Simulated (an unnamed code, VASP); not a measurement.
**One calculation of RhC, two programs**

INCAR

```
  PREC = Accurate
  ENCUT = 520
  EDIFF = 1E-6
  ISMEAR = 0
  SIGMA = 0.1
  LREAL = F
  LASPH = T
  NELM = 100
  ALGO = Normal
  ISIF = 2
  LWAVE = F
  LCHARG = F
  GGA = PE
  NBANDS = 16
```

KPOINTS

```
regular mesh
0
Gamma
  6 6 6
```

POSCAR

```
RhC
1.0
    2.6672128603      0.0000000000      0.0000000000
    0.0000000000      2.6672128603      0.0000000000
    0.0000000000      0.0000000000      2.6672128603
C Rh
1 1
Direct
    0.5000000000      0.5000000000      0.5000000000
    0.0000000000      0.0000000000      0.0000000000
```

Input for the unnamed code:

```yaml
crystal:
  lattice:
    - [2.6672128603, 0.0, 0.0]
    - [0.0, 2.6672128603, 0.0]
    - [0.0, 0.0, 2.6672128603]
  atoms:
    - { symbol: C, position: [0.5, 0.5, 0.5] }
    - { symbol: Rh, position: [0.0, 0.0, 0.0] }
basis:
  ecutwfc: 420
kpoints:
  mp_grid: { grid: [6, 6, 6] }
hamiltonian:
  xc: pbe
scf:
  occupations: { method: gaussian, width: 0.1 }
output:
  forces: true
  stress: true
  eigenvalues: true
```

Alike in both runs: task single point; functional PBE; k mesh 6 × 6 × 6; occupations gaussian, width 0.1 eV; no spin polarisation.

```csv
,VASP,unnamed code
version,VASP 6.6.1,unnamed code
potentials or method,"VASP PAW PBE potentials, release 64 (C, Rh_pv)","scalar-relativistic, plane waves, PAW"
plane-wave cutoff (eV),520,420
valence electrons in the cell,19,21
```

VASP gave:

* gap on the k mesh at the Fermi level (eV): none
* pressure (GPa): 8.7

Q: Estimate the unnamed code's values.

A: gap on the k mesh at the Fermi level (eV): none; pressure (GPa): 8.5.

A gap of «none» marks a metal or a gap that the smearing closes. The two sets of potentials don't hold the same shells in valence.

Caveats: the k mesh is coarse (spacing up to 0.39 Å⁻¹), so the values aren't converged.

Cost of the runs:

|  | unnamed code | VASP |
| --- | --- | --- |
| wall time | 1.6 s | not given |
| run on | 1 thread | 1 core |
| processor | not recorded | Intel Xeon 6975P-C (Granite Rapids) |
| launch command | `dft run input.yaml --threads 1 --pin off --max-ram 1331MiB --backend cpu --events-out ev --progress --plain --runs-dir out` | `mpirun -np 1 vasp_std > vasp.out` |

Each run was timed once on a host shared with other jobs, which can slow it. A time includes anything else that the run computed. The unnamed code was a development build. These times show the scale of the cost.
